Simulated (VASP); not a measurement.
# AlRh (Pm-3m) in VASP: a series of runs

The runs below take AlRh through single point, with PBEsol.

Everything below comes from runs of VASP 6.6.1. Logs are shortened: lines on timing, memory, paths and dates and some standing lists are left out, and cuts for length are marked.

**1. The cell of the first run**

The structure is cubic, space group Pm-3m (No. 221). Conventional cell: a = 2.942 Å, b = 2.942 Å, c = 2.942 Å, α = 90.00°, β = 90.00°, γ = 90.00°. Al (site symmetry m-3m) has 8 Rh at 2.55 Å and 6 Al at 2.94 Å within 3.4 Å. Within 3.4 Å of Rh (site symmetry m-3m) lie 8 Al at 2.55 Å and 6 Rh at 2.94 Å.

**2. Single point, PBEsol**

Input file INCAR:

```
PREC     = Accurate       # precision mode
ENCUT    = 520            # plane-wave cutoff, eV
EDIFF    = 1E-6           # SCF threshold, eV
ISMEAR   = -1             # smearing method
SIGMA    = 0.08           # smearing width, eV
LREAL    = F              # projectors in reciprocal space
LASPH    = T              # aspherical terms in the spheres
NELM     = 100            # most SCF steps
ALGO     = Normal         # electronic algorithm
ISIF     = 2              # what is computed and relaxed
LWAVE    = F              # write WAVECAR
LCHARG   = F              # write CHGCAR
GGA      = PS             # functional
NBANDS   = 16             # bands
```

Input file KPOINTS:

```
regular mesh
0
Gamma
  16 16 16
```

Input file POSCAR:

```
AlRh
1.0
    2.9419772497      0.0000000000      0.0000000000
    0.0000000000      2.9419772497      0.0000000000
    0.0000000000      0.0000000000      2.9419772497
Al Rh
1 1
Direct
    0.0000000000      0.0000000000      0.0000000000
    0.5000000000      0.5000000000      0.5000000000
```

Potentials or basis: VASP PAW PBE potentials, release 64 (Al, Rh_pv).

Run with:

```
$ cat potpaw_PBE.64/Al/POTCAR potpaw_PBE.64/Rh_pv/POTCAR > POTCAR
$ mpirun -np 1 vasp_std > vasp.out
```

OUTCAR:

```text
PREC = Accurate
   ENCUT = 520
   EDIFF = 1E-6
   ISMEAR = -1
   LREAL = F
   LASPH = T
   NELM = 100
   ISIF = 2
   GGA = PS

 ion  position               nearest neighbor table
   1  0.000  0.000  0.000-   2 2.55   2 2.55   2 2.55   2 2.55   2 2.55   2 2.55   2 2.55   2 2.55

   2  0.500  0.500  0.500-   1 2.55   1 2.55   1 2.55   1 2.55   1 2.55   1 2.55   1 2.55   1 2.55

  LATTYP: Found a simple cubic cell.
 ALAT       =     2.9419772497

  Lattice vectors:

 A1 = (   2.9419772497,   0.0000000000,   0.0000000000)
 A2 = (   0.0000000000,   2.9419772497,   0.0000000000)
 A3 = (   0.0000000000,   0.0000000000,   2.9419772497)

Analysis of symmetry for initial positions (statically):
=====================================================================
 Subroutine PRICEL returns:
 Original cell was already a primitive cell.

 Routine SETGRP: Setting up the symmetry group for a
 simple cubic supercell.

 Subroutine GETGRP returns: Found 48 space group operations
 (whereof 48 operations were pure point group operations)
 out of a pool of 48 trial point group operations.

The static configuration has the point symmetry O_h .

Analysis of symmetry for dynamics (positions and initial velocities):
=====================================================================
 Subroutine PRICEL returns:
 Original cell was already a primitive cell.

 Routine SETGRP: Setting up the symmetry group for a
 simple cubic supercell.

 Subroutine GETGRP returns: Found 48 space group operations
 (whereof 48 operations were pure point group operations)
 out of a pool of 48 trial point group operations.

The dynamic configuration has the point symmetry O_h .

 Subroutine INISYM returns: Found 48 space group operations
 (whereof 48 operations are pure point group operations),
 and found     1 'primitive' translations

----------------------------------------------------------------------------------------

                                     Primitive cell

  volume of cell :      25.4635

  direct lattice vectors                    reciprocal lattice vectors
     2.941977250  0.000000000  0.000000000     0.339907455  0.000000000  0.000000000
     0.000000000  2.941977250  0.000000000     0.000000000  0.339907455  0.000000000
     0.000000000  0.000000000  2.941977250     0.000000000  0.000000000  0.339907455

  length of vectors
     2.941977250  2.941977250  2.941977250     0.339907455  0.339907455  0.339907455

  position of ions in fractional coordinates (direct lattice)
     0.000000000  0.000000000  0.000000000
     0.500000000  0.500000000  0.500000000

  ion indices of the primitive-cell ions
   primitive index   ion index
                 1           1
                 2           2

----------------------------------------------------------------------------------------

 KPOINTS: regular mesh

Automatic generation of k-mesh.
 Grid dimensions read from file:
 generate k-points for:   16   16   16

 Generating k-lattice:

  Cartesian coordinates                     Fractional coordinates (reciprocal lattice)
     0.021244216  0.000000000  0.000000000     0.062500000  0.000000000  0.000000000
     0.000000000  0.021244216  0.000000000     0.000000000  0.062500000  0.000000000
     0.000000000  0.000000000  0.021244216     0.000000000  0.000000000  0.062500000

  Length of vectors
     0.021244216  0.021244216  0.021244216

  Shift w.r.t. Gamma in fractional coordinates (k-lattice)
     0.000000000  0.000000000  0.000000000

 Subroutine IBZKPT returns following result:
 ===========================================

 Found    165 irreducible k-points:

 Following reciprocal coordinates:
            Coordinates               Weight
  0.000000  0.000000  0.000000      1.000000
  0.062500  0.000000  0.000000      6.000000
  0.125000  0.000000  0.000000      6.000000
  0.187500  0.000000  0.000000      6.000000
  0.250000  0.000000  0.000000      6.000000
  0.312500  0.000000  0.000000      6.000000
[... 16 lines left out ...]
  0.437500  0.125000  0.000000     24.000000
  0.500000  0.125000  0.000000     12.000000
 [... further k-points ...]
   k-points           NKPTS =    165   k-points in BZ     NKDIM =    165   number of bands    NBANDS=     16
   number of dos      NEDOS =    301   number of ions     NIONS =      2
   total plane-waves  NPLWV =  13824
   dimension x,y,z NGX =    24 NGY =   24 NGZ =   24
   dimension x,y,z NGXF=    48 NGYF=   48 NGZF=   48
   ions per type =               1   1
   NGX,Y,Z   is equivalent  to a cutoff of  13.56, 13.56, 13.56 a.u.
   NGXF,Y,Z  is equivalent  to a cutoff of  27.12, 27.12, 27.12 a.u.
 SYSTEM =  unknown system
   PREC   = accura    normal or accurate (medium, high low for compatibility)
   ISTART =      0    job   : 0-new  1-cont  2-samecut
   ICHARG =      2    charge: 1-file 2-atom 10-const
   ISPIN  =      1    spin polarized calculation?
   LNONCOLLINEAR =      F non collinear calculations
   LSORBIT =      F    spin-orbit coupling
   LASPH  =      T    aspherical Exc in radial PAW
   ENCUT  =  520.0 eV  38.22 Ry    6.18 a.u.   5.47  5.47  5.47*2*pi/ulx,y,z
   NELM   =    100;   NELMIN=  2; NELMDL= -5     # of ELM steps
   EDIFF  = 0.1E-05   stopping-criterion for ELM
   LREAL  =      F    real-space projection
   EDIFFG = 0.1E-04   stopping-criterion for IOM
   NSW    =      0    number of steps for IOM
   IBRION =     -1    ionic relax: 0-MD 1-quasi-New 2-CG
   NFREE  =      0    steps in history (QN), initial steepest desc. (CG)
   ISIF   =      2    stress and relaxation
   ISYM   =      2    0-nonsym 1-usesym 2-fastsym
   POTIM  = 0.5000    time-step for ionic-motion
   TEBEG  =    0.0;   TEEND  =   0.0 temperature during run
   PSTRESS=    0.0 pullay stress
   NELECT =      18.0000    total number of electrons
   NUPDOWN=      -1.0000    fix difference up-down
   EMIN   =  10.00;   EMAX   =-10.00  energy-range for DOS
   EFERMI =   0.00;   METHOD = LEGACY
   ISMEAR =    -1;   SIGMA  =   0.08  broadening in eV -4-tet -1-fermi 0-gaus
   EFERMI_NEDOS =   21; number of points for ismear=-14 and -15
   IALGO  =     38    algorithm
   IMIX   =      4    mixing-type and parameters
     AMIX     =   0.40;   BMIX     =  1.00
     AMIX_MAG =   1.60;   BMIX_MAG =  1.00
  volume/ion in A,a.u.               =      12.73        85.92
  Fermi-wavevector in a.u.,A,eV,Ry     =   1.458343  2.755869 28.936386  2.126764
  Thomas-Fermi vector in A             =   2.575039
   LORBIT       =      0    0 simple, 1 ext, 2 COOP (PROOUT), +10 PAW based schemes
   GGA     = PS    functional components
   LHFCALC =     F    Hartree Fock is set to
   AEXX    =    0.0000 exact exchange contribution
   IVDW    =     0    specifies the selected vdW correction
   LEPSILON=     F    determine dielectric tensor
   LRPA    =     F    only Hartree local field effects (RPA)
 non-spin polarized calculation
  energy-cutoff  :      520.00
  volume of cell :       25.46
 maximum number of plane-waves:       715
 NGX is ok and might be reduce to    24
   NGX = 11   NGY = 11   NGZ = 11

 number of electron      18.0000004 magnetization

 Free energy of the ion-electron system (eV)
  ---------------------------------------------------
  ext. energy  EPLUGINS =         0.00000000
  ---------------------------------------------------
  free energy    TOTEN  =       -14.39806558 eV

  energy without entropy =      -14.38725428  energy(sigma->0) =      -14.39265993

 E-fermi :  12.1567     XC(G=0): -12.9570

 val. band max:       12.1383774781   @ k =   0.4375   0.4375   0.1250
 cond. band min:      12.1589551043   @ k =   0.5000   0.4375   0.1875
 fundamental gap:      0.0205776262
 Fermi energy:        12.1567453947

 k-point     1 :       0.0000    0.0000    0.0000
  band No.  band energies     occupation
      1     -34.6521      2.00000
      2     -34.6521      2.00000
      3     -34.6521      2.00000
      4       0.9820      2.00000
      5       6.8721      2.00000
      6       6.8721      2.00000
[... 8 lines left out ...]
     15      26.5976      0.00000
     16      31.5711      0.00000

 k-point     2 :       0.0625    0.0000    0.0000
  band No.  band energies     occupation
      1     -34.6587      2.00000
      2     -34.6515      2.00000
      3     -34.6515      2.00000
      4       1.0587      2.00000
      5       6.8968      2.00000
      6       6.9011      2.00000
[... 8 lines left out ...]
     15      26.8366      0.00000
     16      31.1516      0.00000

 k-point     3 :       0.1250    0.0000    0.0000
  band No.  band energies     occupation
      1     -34.6775      2.00000
      2     -34.6500      2.00000
      3     -34.6500      2.00000
      4       1.2862      2.00000
      5       6.9684      2.00000
      6       6.9746      2.00000
[... 8 lines left out ...]
     15      27.5846      0.00000
     16      30.2007      0.00000

 k-point     4 :       0.1875    0.0000    0.0000
  band No.  band energies     occupation
      1     -34.7055      2.00000
      2     -34.6476      2.00000
      3     -34.6476      2.00000
      4       1.6567      2.00000
      5       7.0492      2.00000
      6       7.0790      2.00000
[... 8 lines left out ...]
     15      28.8351      0.00000
     16      29.0458      0.00000
[... 324 lines left out ...]
 k-point    22 :       0.3750    0.1250    0.0000
  band No.  band energies     occupation
      1     -34.7960      2.00000
      2     -34.6644      2.00000
      3     -34.6377      2.00000
      4       3.7028      2.00000
      5       6.5061      2.00000
      6       7.6287      2.00000
[... 8 lines left out ...]
     15      25.4472      0.00000
     16      26.1764      0.00000

 k-point    23 :       0.4375    0.1250    0.0000
  band No.  band energies     occupation
      1     -34.8143      2.00000
      2     -34.6627      2.00000
      3     -34.6361      2.00000
      4       4.4343      2.00000
      5       5.8986      2.00000
      6       7.7287      2.00000
[... 8 lines left out ...]
     15      24.4089      0.00000
     16      26.5184      0.00000

 k-point    24 :       0.5000    0.1250    0.0000
  band No.  band energies     occupation
      1     -34.8207      2.00000
      2     -34.6621      2.00000
      3     -34.6355      2.00000
      4       5.1235      2.00000
      5       5.2462      2.00000
      6       7.7666      2.00000
[... 8 lines left out ...]
     15      23.7080      0.00000
     16      26.6518      0.00000

 [... further k-points ...]
[... 5 lines left out ...]
  --------------------------------------------------------------------------------------
  -------------------------------------------------------------------------------------
  Total        1.1302448      1.1302448      1.1302448      0.0000000      0.0000000      0.0000000
  in kB       71.1156495     71.1156495     71.1156495      0.0000000      0.0000000      0.0000000
  external PRESSURE =      71.1156495 kB  Pullay stress =       0.0000000 kB

 VOLUME and BASIS-vectors are now :
 -----------------------------------------------------------------------------
  energy-cutoff  :      520.00
  volume of cell :       25.46
      direct lattice vectors                 reciprocal lattice vectors
     2.941977250  0.000000000  0.000000000     0.339907455  0.000000000  0.000000000
     0.000000000  2.941977250  0.000000000     0.000000000  0.339907455  0.000000000
     0.000000000  0.000000000  2.941977250     0.000000000  0.000000000  0.339907455

 POSITION                                       TOTAL-FORCE (eV/Angst)
 -----------------------------------------------------------------------------------
      0.00000      0.00000      0.00000         0.000000      0.000000      0.000000
      1.47099      1.47099      1.47099         0.000000      0.000000      0.000000
 -----------------------------------------------------------------------------------
    total drift:                                0.000000     -0.000000     -0.000000

  FREE ENERGIE OF THE ION-ELECTRON SYSTEM (eV)
  ---------------------------------------------------
  free  energy   TOTEN  =       -14.3980655755 eV

  energy  without entropy=      -14.3872542759  energy(sigma->0) =      -14.39265993
```

It took 61 s on 1 thread of AMD EPYC 7R13, shared host; peak memory 0.16 GiB.

What came out:

```
Free energy            : -14.3981 eV
Pressure               : 7.1 GPa
Band gap on the k mesh : zero (bands 9 and 10 overlap by 2.69 eV)
```

Caveat: the cell stands under pressure; the PAW data sets were made with another functional, which shifts forces and pressure a little.

[end of part 1 of 2]

The gap in the log of VASP goes by the Fermi energy; the results here count the filled bands.